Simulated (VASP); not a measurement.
# CuS (Fm-3m) in VASP: a series of runs

The runs below take CuS through single point, with PBEsol.

All numbers are computed with VASP 6.6.1; they aren't measurements. Logs are shortened: lines on timing, memory, paths and dates and some standing lists are left out, and cuts for length are marked.

**1. The cell of the first run**

Symmetry: Fm-3m, No. 225, cubic system. Conventional cell: a = 4.746 Å, b = 4.746 Å, c = 4.746 Å, α = 90.00°, β = 90.00°, γ = 90.00°. Cu (site symmetry m-3m) has 6 S at 2.37 Å within 3.1 Å. Within 3.1 Å of S (site symmetry m-3m) lie 6 Cu at 2.37 Å.

**2. Single point, PBEsol**

INCAR reads:

```
  ALGO = Normal
  EDIFF = 1E-6
  ENCUT = 520
  GGA = PS
  ISIF = 2
  ISMEAR = 1
  LASPH = T
  LCHARG = T
  LELF = T
  LREAL = F
  LVHAR = T
  LWAVE = F
  NBANDS = 16
  NELM = 100
  PREC = Accurate
  SIGMA = 0.1
```

KPOINTS reads:

```
k-points
0
Gamma
  10 10 10
```

POSCAR reads:

```
CuS
1.0
    0.0000000000      2.3730194771      2.3730194771
    2.3730194771      0.0000000000      2.3730194771
    2.3730194771      2.3730194771      0.0000000000
Cu S
1 1
Direct
    0.0000000000      0.0000000000      0.0000000000
    0.5000000000      0.5000000000      0.5000000000
```

Potentials or basis: VASP PAW PBE potentials, release 64 (Cu, S).

The run is started by

```bash
> cat potpaw_PBE.64/Cu/POTCAR potpaw_PBE.64/S/POTCAR > POTCAR
> mpirun -np 1 vasp_std > vasp.out
```

OUTCAR:

```text
EDIFF = 1E-6
   ENCUT = 520
   GGA = PS
   ISIF = 2
   ISMEAR = 1
   LASPH = T
   LREAL = F
   NELM = 100
   PREC = Accurate

 ion  position               nearest neighbor table
   1  0.000  0.000  0.000-   2 2.37   2 2.37   2 2.37   2 2.37   2 2.37   2 2.37
   2  0.500  0.500  0.500-   1 2.37   1 2.37   1 2.37   1 2.37   1 2.37   1 2.37

  LATTYP: Found a face centered cubic cell.
 ALAT       =     4.7460389542

  Lattice vectors:

 A1 = (   0.0000000000,   2.3730194771,   2.3730194771)
 A2 = (   2.3730194771,   0.0000000000,   2.3730194771)
 A3 = (   2.3730194771,   2.3730194771,   0.0000000000)

Analysis of symmetry for initial positions (statically):
=====================================================================
 Subroutine PRICEL returns:
 Original cell was already a primitive cell.

 Routine SETGRP: Setting up the symmetry group for a
 face centered cubic supercell.

 Subroutine GETGRP returns: Found 48 space group operations
 (whereof 48 operations were pure point group operations)
 out of a pool of 48 trial point group operations.

The static configuration has the point symmetry O_h .

Analysis of symmetry for dynamics (positions and initial velocities):
=====================================================================
 Subroutine PRICEL returns:
 Original cell was already a primitive cell.

 Routine SETGRP: Setting up the symmetry group for a
 face centered cubic supercell.

 Subroutine GETGRP returns: Found 48 space group operations
 (whereof 48 operations were pure point group operations)
 out of a pool of 48 trial point group operations.

The dynamic configuration has the point symmetry O_h .

 Subroutine INISYM returns: Found 48 space group operations
 (whereof 48 operations are pure point group operations),
 and found     1 'primitive' translations

----------------------------------------------------------------------------------------

                                     Primitive cell

  volume of cell :      26.7260

  direct lattice vectors                    reciprocal lattice vectors
     0.000000000  2.373019477  2.373019477    -0.210702021  0.210702021  0.210702021
     2.373019477  0.000000000  2.373019477     0.210702021 -0.210702021  0.210702021
     2.373019477  2.373019477  0.000000000     0.210702021  0.210702021 -0.210702021

  length of vectors
     3.355956328  3.355956328  3.355956328     0.364946606  0.364946606  0.364946606

  position of ions in fractional coordinates (direct lattice)
     0.000000000  0.000000000  0.000000000
     0.500000000  0.500000000  0.500000000

  ion indices of the primitive-cell ions
   primitive index   ion index
                 1           1
                 2           2

----------------------------------------------------------------------------------------

 KPOINTS: k-points

Automatic generation of k-mesh.
 Grid dimensions read from file:
 generate k-points for:   10   10   10

 Generating k-lattice:

  Cartesian coordinates                     Fractional coordinates (reciprocal lattice)
    -0.021070202  0.021070202  0.021070202     0.100000000  0.000000000  0.000000000
     0.021070202 -0.021070202  0.021070202     0.000000000  0.100000000  0.000000000
     0.021070202  0.021070202 -0.021070202     0.000000000  0.000000000  0.100000000

  Length of vectors
     0.036494661  0.036494661  0.036494661

  Shift w.r.t. Gamma in fractional coordinates (k-lattice)
     0.000000000  0.000000000  0.000000000

 Subroutine IBZKPT returns following result:
 ===========================================

 Found     47 irreducible k-points:

 Following reciprocal coordinates:
            Coordinates               Weight
  0.000000  0.000000  0.000000      1.000000
  0.100000  0.000000  0.000000      8.000000
  0.200000  0.000000  0.000000      8.000000
  0.300000  0.000000  0.000000      8.000000
  0.400000  0.000000  0.000000      8.000000
  0.500000  0.000000  0.000000      4.000000
[... 16 lines left out ...]
  0.300000  0.300000  0.000000      6.000000
  0.400000  0.300000  0.000000     24.000000
 [... further k-points ...]
   k-points           NKPTS =     47   k-points in BZ     NKDIM =     47   number of bands    NBANDS=     16
   number of dos      NEDOS =    301   number of ions     NIONS =      2
   total plane-waves  NPLWV =  21952
   dimension x,y,z NGX =    28 NGY =   28 NGZ =   28
   dimension x,y,z NGXF=    56 NGYF=   56 NGZF=   56
   ions per type =               1   1
   NGX,Y,Z   is equivalent  to a cutoff of  13.87, 13.87, 13.87 a.u.
   NGXF,Y,Z  is equivalent  to a cutoff of  27.74, 27.74, 27.74 a.u.
 SYSTEM =  unknown system
   PREC   = accura    normal or accurate (medium, high low for compatibility)
   ISTART =      0    job   : 0-new  1-cont  2-samecut
   ICHARG =      2    charge: 1-file 2-atom 10-const
   ISPIN  =      1    spin polarized calculation?
   LNONCOLLINEAR =      F non collinear calculations
   LSORBIT =      F    spin-orbit coupling
   LASPH  =      T    aspherical Exc in radial PAW
   ENCUT  =  520.0 eV  38.22 Ry    6.18 a.u.   6.24  6.24  6.24*2*pi/ulx,y,z
   NELM   =    100;   NELMIN=  2; NELMDL= -5     # of ELM steps
   EDIFF  = 0.1E-05   stopping-criterion for ELM
   LREAL  =      F    real-space projection
   EDIFFG = 0.1E-04   stopping-criterion for IOM
   NSW    =      0    number of steps for IOM
   IBRION =     -1    ionic relax: 0-MD 1-quasi-New 2-CG
   NFREE  =      0    steps in history (QN), initial steepest desc. (CG)
   ISIF   =      2    stress and relaxation
   ISYM   =      2    0-nonsym 1-usesym 2-fastsym
   POTIM  = 0.5000    time-step for ionic-motion
   TEBEG  =    0.0;   TEEND  =   0.0 temperature during run
   PSTRESS=    0.0 pullay stress
   NELECT =      17.0000    total number of electrons
   NUPDOWN=      -1.0000    fix difference up-down
   EMIN   =  10.00;   EMAX   =-10.00  energy-range for DOS
   EFERMI =   0.00;   METHOD = LEGACY
   ISMEAR =     1;   SIGMA  =   0.10  broadening in eV -4-tet -1-fermi 0-gaus
   EFERMI_NEDOS =   21; number of points for ismear=-14 and -15
   IALGO  =     38    algorithm
   IMIX   =      4    mixing-type and parameters
     AMIX     =   0.40;   BMIX     =  1.00
     AMIX_MAG =   1.60;   BMIX_MAG =  1.00
  volume/ion in A,a.u.               =      13.36        90.18
  Fermi-wavevector in a.u.,A,eV,Ry     =   1.407926  2.660594 26.970226  1.982256
  Thomas-Fermi vector in A             =   2.530136
   LORBIT       =      0    0 simple, 1 ext, 2 COOP (PROOUT), +10 PAW based schemes
   GGA     = PS    functional components
   LHFCALC =     F    Hartree Fock is set to
   AEXX    =    0.0000 exact exchange contribution
   IVDW    =     0    specifies the selected vdW correction
   LEPSILON=     F    determine dielectric tensor
   LRPA    =     F    only Hartree local field effects (RPA)
 non-spin polarized calculation
 Methfessel and Paxton  Order N= 1 SIGMA  =   0.10
  energy-cutoff  :      520.00
  volume of cell :       26.73
 maximum number of plane-waves:       736
 NGX is ok and might be reduce to    28
   NGX = 13   NGY = 13   NGZ = 13

 number of electron      17.0000012 magnetization

 Free energy of the ion-electron system (eV)
  ---------------------------------------------------
  ext. energy  EPLUGINS =         0.00000000
  ---------------------------------------------------
  free energy    TOTEN  =        -8.99244797 eV

  energy without entropy =       -8.99262802  energy(sigma->0) =       -8.99250799

 E-fermi :   7.9742     XC(G=0): -12.0203

 val. band max:        7.8753544212   @ k =   0.2000   0.0000   0.0000
 cond. band min:       7.9755527194   @ k =  -0.1000   0.1000   0.0000
 fundamental gap:      0.1001982982
 Fermi energy:         7.9741847319

 k-point     1 :       0.0000    0.0000    0.0000
  band No.  band energies     occupation
      1      -7.5986      2.00000
      2       4.5914      2.00000
      3       4.5914      2.00000
      4       4.6349      2.00000
      5       4.6349      2.00000
      6       4.6349      2.00000
[... 8 lines left out ...]
     15      21.3715      0.00000
     16      21.3715      0.00000

 k-point     2 :       0.1000    0.0000    0.0000
  band No.  band energies     occupation
      1      -7.4503      2.00000
      2       4.3768      2.00000
      3       4.3768      2.00000
      4       4.4406      2.00000
      5       4.6755      2.00000
      6       4.6755      2.00000
[... 8 lines left out ...]
     15      19.8361      0.00000
     16      21.5178      0.00000

 k-point     3 :       0.2000    0.0000    0.0000
  band No.  band energies     occupation
      1      -7.0222      2.00000
      2       3.5036      2.00000
      3       3.9306      2.00000
      4       3.9306      2.00000
      5       4.7995      2.00000
      6       4.7995      2.00000
[... 8 lines left out ...]
     15      19.4613      0.00000
     16      21.3090      0.00000

 k-point     4 :       0.3000    0.0000    0.0000
  band No.  band energies     occupation
      1      -6.3793      2.00000
      2       1.9626      2.00000
      3       3.5096      2.00000
      4       3.5096      2.00000
      5       4.9604      2.00000
      6       4.9604      2.00000
[... 8 lines left out ...]
     15      20.4885      0.00000
     16      21.1898      0.00000
[... 324 lines left out ...]
 k-point    22 :      -0.2000    0.2000    0.0000
  band No.  band energies     occupation
      1      -6.1887      2.00000
      2       2.0711      2.00000
      3       3.3799      2.00000
      4       3.4620      2.00000
      5       4.9042      2.00000
      6       5.0490      2.00000
[... 8 lines left out ...]
     15      23.5414      0.00000
     16      24.5147      0.00000

 k-point    23 :       0.3000    0.3000    0.0000
  band No.  band energies     occupation
      1      -6.0716      2.00000
      2       2.0007      2.00000
      3       4.2592      2.00000
      4       4.4180      2.00000
      5       4.4180      2.00000
      6       4.7541      2.00000
[... 8 lines left out ...]
     15      22.7934      0.00000
     16      26.7848      0.00000

 k-point    24 :       0.4000    0.3000    0.0000
  band No.  band energies     occupation
      1      -5.6156      2.00000
      2       1.6363      2.00000
      3       3.7199      2.00000
      4       4.1046      2.00000
      5       4.6340      2.00000
      6       5.0307      2.00000
[... 8 lines left out ...]
     15      23.6119      0.00000
     16      26.5825      0.00000

 [... further k-points ...]

------------------------ aborting loop because EDIFF is reached ----------------------------------------

  FORCE on cell =-STRESS in cart. coord.  units (eV):
  Direction    XX          YY          ZZ          XY          YZ          ZX
  --------------------------------------------------------------------------------------
  -------------------------------------------------------------------------------------
  Total        0.8869146      0.8869146      0.8869146      0.0000000      0.0000000     -0.0000000
  in kB       53.1689968     53.1689968     53.1689968      0.0000000      0.0000000     -0.0000000
  external PRESSURE =      53.1689968 kB  Pullay stress =       0.0000000 kB

 VOLUME and BASIS-vectors are now :
 -----------------------------------------------------------------------------
  energy-cutoff  :      520.00
  volume of cell :       26.73
      direct lattice vectors                 reciprocal lattice vectors
     0.000000000  2.373019477  2.373019477    -0.210702021  0.210702021  0.210702021
     2.373019477  0.000000000  2.373019477     0.210702021 -0.210702021  0.210702021
     2.373019477  2.373019477  0.000000000     0.210702021  0.210702021 -0.210702021

 POSITION                                       TOTAL-FORCE (eV/Angst)
 -----------------------------------------------------------------------------------
      0.00000      0.00000      0.00000        -0.000000      0.000000      0.000000
      2.37302      2.37302      2.37302         0.000000     -0.000000     -0.000000
 -----------------------------------------------------------------------------------
    total drift:                               -0.000000      0.000000      0.000000

  FREE ENERGIE OF THE ION-ELECTRON SYSTEM (eV)
  ---------------------------------------------------
  free  energy   TOTEN  =        -8.9924479672 eV

  energy  without entropy=       -8.9926280246  energy(sigma->0) =       -8.99250799
```

Run time: 41 s. Hardware: 1 thread of Intel Xeon 8259CL, shared host; peak memory 0.16 GiB.

What came out:

```yaml
Free_energy: -8.9924 eV
Pressure: 5.3 GPa
Band_gap_on_the_k_mesh: zero (an odd number of electrons rules out a gap without spin polarisation)
```

Levels at points of the mesh, in eV from the Fermi level:
```csv
k point,band 6,band 7,band 8,band 9,band 10,band 11,band 12,band 13
"(0.00, 0.00, 0.00)",-3.34,-0.91,-0.91,-0.91,4.41,9.68,9.68,9.68
"(0.50, 0.00, 0.00)",-2.82,-2.45,1.15,1.15,4.16,6.15,6.15,11.04
"(0.50, 0.50, 0.00)",-3.13,-2.68,-2.68,-2.20,1.16,5.88,14.01,15.25
```

Caveat: the cell stands under pressure; the PAW data sets were made with another functional, which shifts forces and pressure a little. With open d or f shells a metallic result of PBEsol can be an artefact of self-interaction; +U or a hybrid may open a gap.

**3. Single point, PBEsol**

This run uses another cell than the first one, of 13.75 Å³/atom.

INCAR reads:

```
PREC = Accurate ; ENCUT = 520
EDIFF = 1E-6 ; ISMEAR = 1
SIGMA = 0.1 ; LREAL = F
LASPH = T ; NELM = 60
ALGO = Normal ; ISIF = 2
LWAVE = F ; LCHARG = T
GGA = PS ; LELF = T
LVHAR = T ; NBANDS = 16
```

KPOINTS reads:

```
regular mesh
0
Gamma
  10 10 10
```

POSCAR reads:

```
CuS
1.0
    0.0000000000      2.3957291773      2.3957291773
    2.3957291773      0.0000000000      2.3957291773
    2.3957291773      2.3957291773      0.0000000000
Cu S
1 1
Direct
    0.0000000000      0.0000000000      0.0000000000
    0.5000000000      0.5000000000      0.5000000000
```

Potentials or basis: VASP PAW PBE potentials, release 64 (Cu, S).

The run is started by

```bash
> cat potpaw_PBE.64/Cu/POTCAR potpaw_PBE.64/S/POTCAR > POTCAR
> mpirun -np 1 vasp_std > vasp.out
```

It took 44 s on 1 thread of Intel Xeon 8259CL, shared host; peak memory 0.16 GiB.

It converged, with:

- Free energy: -9.0080 eV
- Pressure: 1.4 GPa
- Band gap on the k mesh: zero (an odd number of electrons rules out a gap without spin polarisation)

Levels at points of the mesh, in eV from the Fermi level:
```tsv
k point	band 7	band 8	band 9	band 10	band 11	band 12
(0.00, 0.00, 0.00)	-0.88	-0.88	-0.88	4.14	9.67	9.67
(0.50, 0.00, 0.00)	-2.36	1.10	1.10	4.17	6.19	6.19
(0.50, 0.50, 0.00)	-2.58	-2.58	-2.14	1.15	5.93	13.70
```

Caveat: the PAW data sets were made with another functional, which shifts forces and pressure a little. With open d or f shells a metallic result of PBEsol can be an artefact of self-interaction; +U or a hybrid may open a gap.

The gap in the log of VASP goes by the Fermi energy; the results here count the filled bands.